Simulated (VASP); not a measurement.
# TiAs (P6_3/mmc) in VASP: notebook, part 3 of 4

VASP 6.6.1. Earlier steps stand in the parts before.

### Step 4. Relaxation of cell and atoms, LDA

Contents of INCAR:

```
SYSTEM = TiAs
ALGO = Fast
EDIFF = 1E-6
EDIFFG = -0.01
ENCUT = 600
GGA = CA
IBRION = 2
ISIF = 3
ISMEAR = -1
KPAR = 2
LASPH = .TRUE.
LCHARG = .FALSE.
LREAL = .FALSE.
LWAVE = .FALSE.
NELM = 60
NSW = 60
PREC = Accurate
SIGMA = 0.05
```

Contents of KPOINTS:

```
k-points
0
G
  8 8 4
  0 0 0
```

Contents of POSCAR:

```
TiAs
1.0
    3.6801875022      0.0000000000      0.0000000000
   -1.8400937511      3.1871358676      0.0000000000
    0.0000000000      0.0000000000      6.0236670400
As Ti
2 2
Direct
    0.3333333333      0.6666666667      0.2500000000
    0.6666666667      0.3333333333      0.7500000000
    0.0000000000      0.0000000000      0.0000000000
    0.0000000000      0.0000000000      0.5000000000
```

Potentials or basis: VASP PAW LDA potentials, release 64 (As, Ti_sv).

Started as:

```bash
> cat potpaw_LDA.64/As/POTCAR potpaw_LDA.64/Ti_sv/POTCAR > POTCAR
> mpirun -np 2 vasp_std > vasp.out
```

OUTCAR:

```text
SYSTEM = TiAs
   EDIFF = 1E-6
   EDIFFG = -0.01
   ENCUT = 600
   GGA = CA
   IBRION = 2
   ISIF = 3
   ISMEAR = -1
   LASPH = .TRUE.
   LREAL = .FALSE.
   NELM = 60
   NSW = 60
   PREC = Accurate

 ion  position               nearest neighbor table
   1  0.333  0.667  0.250-   3 2.60   4 2.60   3 2.60   4 2.60   3 2.60   4 2.60
   2  0.667  0.333  0.750-   3 2.60   4 2.60   3 2.60   4 2.60   3 2.60   4 2.60
   3  0.000  0.000  0.000-   1 2.60   2 2.60   2 2.60   1 2.60   2 2.60   1 2.60
   4  0.000  0.000  0.500-   1 2.60   2 2.60   2 2.60   1 2.60   2 2.60   1 2.60

  LATTYP: Found a hexagonal cell.
 ALAT       =     3.6801875022
 C/A-ratio  =     1.6367826466

  Lattice vectors:

 A1 = (   3.6801875022,   0.0000000000,   0.0000000000)
 A2 = (  -1.8400937511,   3.1871358676,   0.0000000000)
 A3 = (   0.0000000000,   0.0000000000,   6.0236670400)

Analysis of symmetry for initial positions (statically):
=====================================================================
 Subroutine PRICEL returns:
 Original cell was already a primitive cell.

 Routine SETGRP: Setting up the symmetry group for a
 hexagonal supercell.

 Subroutine GETGRP returns: Found 24 space group operations
 (whereof 12 operations were pure point group operations)
 out of a pool of 24 trial point group operations.

The static configuration has the point symmetry D_3d.
 The point group associated with its full space group is D_6h.

Analysis of symmetry for dynamics (positions and initial velocities):
=====================================================================
 Subroutine PRICEL returns:
 Original cell was already a primitive cell.

 Routine SETGRP: Setting up the symmetry group for a
 hexagonal supercell.

 Subroutine GETGRP returns: Found 24 space group operations
 (whereof 12 operations were pure point group operations)
 out of a pool of 24 trial point group operations.

The dynamic configuration has the point symmetry D_3d.
 The point group associated with its full space group is D_6h.

 Subroutine INISYM returns: Found 24 space group operations
 (whereof 12 operations are pure point group operations),
 and found     1 'primitive' translations

----------------------------------------------------------------------------------------

                                     Primitive cell

  volume of cell :      70.6531

  direct lattice vectors                    reciprocal lattice vectors
     3.680187502  0.000000000  0.000000000     0.271725286  0.156880667  0.000000000
    -1.840093751  3.187135868  0.000000000     0.000000000  0.313761334  0.000000000
     0.000000000  0.000000000  6.023667040     0.000000000  0.000000000  0.166011832

  length of vectors
     3.680187502  3.680187502  6.023667040     0.313761334  0.313761334  0.166011832

  position of ions in fractional coordinates (direct lattice)
     0.333333333  0.666666667  0.250000000
     0.666666667  0.333333333  0.750000000
     0.000000000  0.000000000  0.000000000
     0.000000000  0.000000000  0.500000000

  ion indices of the primitive-cell ions
   primitive index   ion index
                 1           1
[... 55 lines left out ...]
  0.375000  0.000000  0.500000      6.000000
 [... further k-points ...]
   k-points           NKPTS =     30   k-points in BZ     NKDIM =     30   number of bands    NBANDS=     21
   number of dos      NEDOS =    301   number of ions     NIONS =      4
   total plane-waves  NPLWV =  43200
   dimension x,y,z NGX =    30 NGY =   30 NGZ =   48
   dimension x,y,z NGXF=    60 NGYF=   60 NGZF=   96
   ions per type =               2   2
   NGX,Y,Z   is equivalent  to a cutoff of  13.55, 13.55, 13.25 a.u.
   NGXF,Y,Z  is equivalent  to a cutoff of  27.10, 27.10, 26.49 a.u.
 SYSTEM =  TiAs
   PREC   = accura    normal or accurate (medium, high low for compatibility)
   ISTART =      0    job   : 0-new  1-cont  2-samecut
   ICHARG =      2    charge: 1-file 2-atom 10-const
   ISPIN  =      1    spin polarized calculation?
   LNONCOLLINEAR =      F non collinear calculations
   LSORBIT =      F    spin-orbit coupling
   LASPH  =      T    aspherical Exc in radial PAW
   ENCUT  =  600.0 eV  44.10 Ry    6.64 a.u.   7.35  7.35 12.03*2*pi/ulx,y,z
   NELM   =     60;   NELMIN=  2; NELMDL= -5     # of ELM steps
   EDIFF  = 0.1E-05   stopping-criterion for ELM
   LREAL  =      F    real-space projection
   EDIFFG = -.1E-01   stopping-criterion for IOM
   NSW    =     60    number of steps for IOM
   IBRION =      2    ionic relax: 0-MD 1-quasi-New 2-CG
   NFREE  =      1    steps in history (QN), initial steepest desc. (CG)
   ISIF   =      3    stress and relaxation
   ISYM   =      2    0-nonsym 1-usesym 2-fastsym
   POTIM  = 0.5000    time-step for ionic-motion
   TEBEG  =    0.0;   TEEND  =   0.0 temperature during run
   PSTRESS=    0.0 pullay stress
   NELECT =      34.0000    total number of electrons
   NUPDOWN=      -1.0000    fix difference up-down
   EMIN   =  10.00;   EMAX   =-10.00  energy-range for DOS
   EFERMI =   0.00;   METHOD = LEGACY
   ISMEAR =    -1;   SIGMA  =   0.05  broadening in eV -4-tet -1-fermi 0-gaus
   EFERMI_NEDOS =   21; number of points for ismear=-14 and -15
   IALGO  =     68    algorithm
   IMIX   =      4    mixing-type and parameters
     AMIX     =   0.40;   BMIX     =  1.00
     AMIX_MAG =   1.60;   BMIX_MAG =  1.00
  volume/ion in A,a.u.               =      17.66       119.20
  Fermi-wavevector in a.u.,A,eV,Ry     =   1.282894  2.424317 22.392686  1.645816
  Thomas-Fermi vector in A             =   2.415178
   LORBIT       =      0    0 simple, 1 ext, 2 COOP (PROOUT), +10 PAW based schemes
   GGA     = CA    functional components
   LHFCALC =     F    Hartree Fock is set to
   AEXX    =    0.0000 exact exchange contribution
   IVDW    =     0    specifies the selected vdW correction
   LEPSILON=     F    determine dielectric tensor
   LRPA    =     F    only Hartree local field effects (RPA)
 conjugate gradient relaxation of ions
 non-spin polarized calculation
 RMM-DIIS sequential band-by-band and
  energy-cutoff  :      600.00
  volume of cell :       70.65
 maximum number of plane-waves:      2394
 NGX is ok and might be reduce to    30
   NGX = 15   NGY = 15   NGZ = 25

--------------------------------------- Ionic step        1  -------------------------------------------

 number of electron      33.9999992 magnetization

 Free energy of the ion-electron system (eV)
  ---------------------------------------------------
  ext. energy  EPLUGINS =         0.00000000
  ---------------------------------------------------
  free energy    TOTEN  =       -31.79985588 eV

  energy without entropy =      -31.77688349  energy(sigma->0) =      -31.78836969

------------------------ aborting loop because EDIFF is reached ----------------------------------------

  FORCE on cell =-STRESS in cart. coord.  units (eV):
  Direction    XX          YY          ZZ          XY          YZ          ZX
  --------------------------------------------------------------------------------------
  -------------------------------------------------------------------------------------
  Total       -3.1033467     -3.1033467     -2.3432353      0.0000000      0.0000000      0.0000000
  in kB      -70.3735398    -70.3735398    -53.1367514      0.0000000      0.0000000      0.0000000
  external PRESSURE =     -64.6279437 kB  Pullay stress =       0.0000000 kB
[... 291 lines left out ...]
--------------------------------------- Ionic step        9  -------------------------------------------

 number of electron      34.0000006 magnetization

 Free energy of the ion-electron system (eV)
  ---------------------------------------------------
  ext. energy  EPLUGINS =         0.00000000
  ---------------------------------------------------
  free energy    TOTEN  =       -31.89043591 eV

  energy without entropy =      -31.87107743  energy(sigma->0) =      -31.88075667

 E-fermi :   8.1067     XC(G=0): -11.5843

 val. band max:        8.1050771536   @ k =   0.2500   0.2500   0.5000
 cond. band min:       8.1408514608   @ k =   0.0000   0.0000   0.2500
 fundamental gap:      0.0357743072
 Fermi energy:         8.1067116072

 k-point     1 :       0.0000    0.0000    0.0000
  band No.  band energies     occupation
      1     -48.3744      2.00000
      2     -48.3446      2.00000
      3     -25.0858      2.00000
      4     -25.0735      2.00000
      5     -25.0735      2.00000
      6     -25.0419      2.00000
[... 565 lines left out ...]
     20       9.2057      0.00000
     21       9.9846      0.00000

 [... further k-points ...]

------------------------ aborting loop because EDIFF is reached ----------------------------------------

  FORCE on cell =-STRESS in cart. coord.  units (eV):
  Direction    XX          YY          ZZ          XY          YZ          ZX
  --------------------------------------------------------------------------------------
  -------------------------------------------------------------------------------------
  Total       -0.0071368     -0.0071368     -0.0053208      0.0000000     -0.0000000     -0.0000000
  in kB       -0.1712746     -0.1712746     -0.1276937      0.0000000     -0.0000000     -0.0000000
  external PRESSURE =      -0.1567476 kB  Pullay stress =       0.0000000 kB
[... 19 lines left out ...]
  FREE ENERGIE OF THE ION-ELECTRON SYSTEM (eV)
  ---------------------------------------------------
  free  energy   TOTEN  =       -31.8904359110 eV

  energy  without entropy=      -31.8710774262  energy(sigma->0) =      -31.88075667

 reached required accuracy - stopping structural energy minimisation
```

CONTCAR:

```text
TiAs
   1.00000000000000
     3.5729480523079853    0.0000000000000000   -0.0000000000000000
    -1.7864740261539926    3.0942637797052308    0.0000000000000000
     0.0000000000000000    0.0000000000000000    6.0386210381648917
  As              Ti
     2     2
Direct
     0.3333333332999970    0.6666666667000030    0.2500000000000000
     0.6666666667000030    0.3333333332999970    0.7500000000000000
     0.0000000000000000    0.0000000000000000    0.0000000000000000
     0.0000000000000000    0.0000000000000000    0.5000000000000000

  0.00000000E+00  0.00000000E+00  0.00000000E+00
  0.00000000E+00  0.00000000E+00  0.00000000E+00
  0.00000000E+00  0.00000000E+00  0.00000000E+00
  0.00000000E+00  0.00000000E+00  0.00000000E+00
```

Wall time 6.9 min (2 MPI ranks of Intel Xeon Platinum 8259CL at 2.50GHz (Skylake/Cascade Lake), shared host); peak memory 0.2 GiB.

Results:

```
Free energy                            : -31.8904 eV
Relaxed volume                         : 16.69 Å³/atom
Relaxed cell                           : a = 3.573 Å, b = 3.573 Å, c = 6.039 Å, α = 90.00°, β = 90.00°, γ = 120.00°
Space group after relaxing (to 0.05 Å) : P6_3/mmc (No. 194)
Energy gained by relaxing              : 22.6 meV/atom
Ionic steps                            : 9
Pressure after relaxing                : 0.0 GPa
Band gap on the k mesh                 : none (metal or under the smearing width)
```

Step by step:
```
step  energy change (eV)  largest force (eV/Å)  pressure (GPa)  volume (Å³)
   1              0.0000                0.0000           -6.46        70.65
   2             -0.0052                0.0000            7.84        63.61
   3             -0.0803                0.0000            0.10        66.94
   4             -0.0803                0.0000            0.22        66.87
   5             -0.0878                0.0000            0.18        66.79
   6             -0.0905                0.0000            0.15        66.70
   7             -0.0905                0.0000            0.14        66.69
   8             -0.0905                0.0000           -0.18        66.85
   9             -0.0906                0.0000           -0.02        66.76
```

Final structure:
```xyz
4
Lattice="3.5729 0.0000 0.0000 -1.7865 3.0943 0.0000 0.0000 0.0000 6.0386" Properties=species:S:1:pos:R:3 pbc="T T T"
As    0.0000    2.0628    1.5097
As    1.7865    1.0314    4.5290
Ti    0.0000    0.0000    0.0000
Ti    0.0000    0.0000    3.0193
```

Levels at points of the mesh, in eV from the Fermi level:
```
           k point  band 13  band 14  band 15  band 16  band 17  band 18  band 19  band 20  band 21
(0.00, 0.00, 0.00)    -2.78    -1.42    -0.13    -0.13    -0.04    -0.04     0.76     1.18     1.18
(0.50, 0.00, 0.00)    -3.67    -3.01    -2.91    -1.56    -1.15     0.43     1.13     1.27     1.61
(0.00, 0.00, 0.50)    -1.89    -1.89    -1.89    -1.89     0.47     0.47     0.47     0.47     1.18
(0.50, 0.00, 0.50)    -2.69    -2.69    -2.24    -2.24    -0.39    -0.39     1.41     1.41     1.81
```

[end of part 3 of 4]
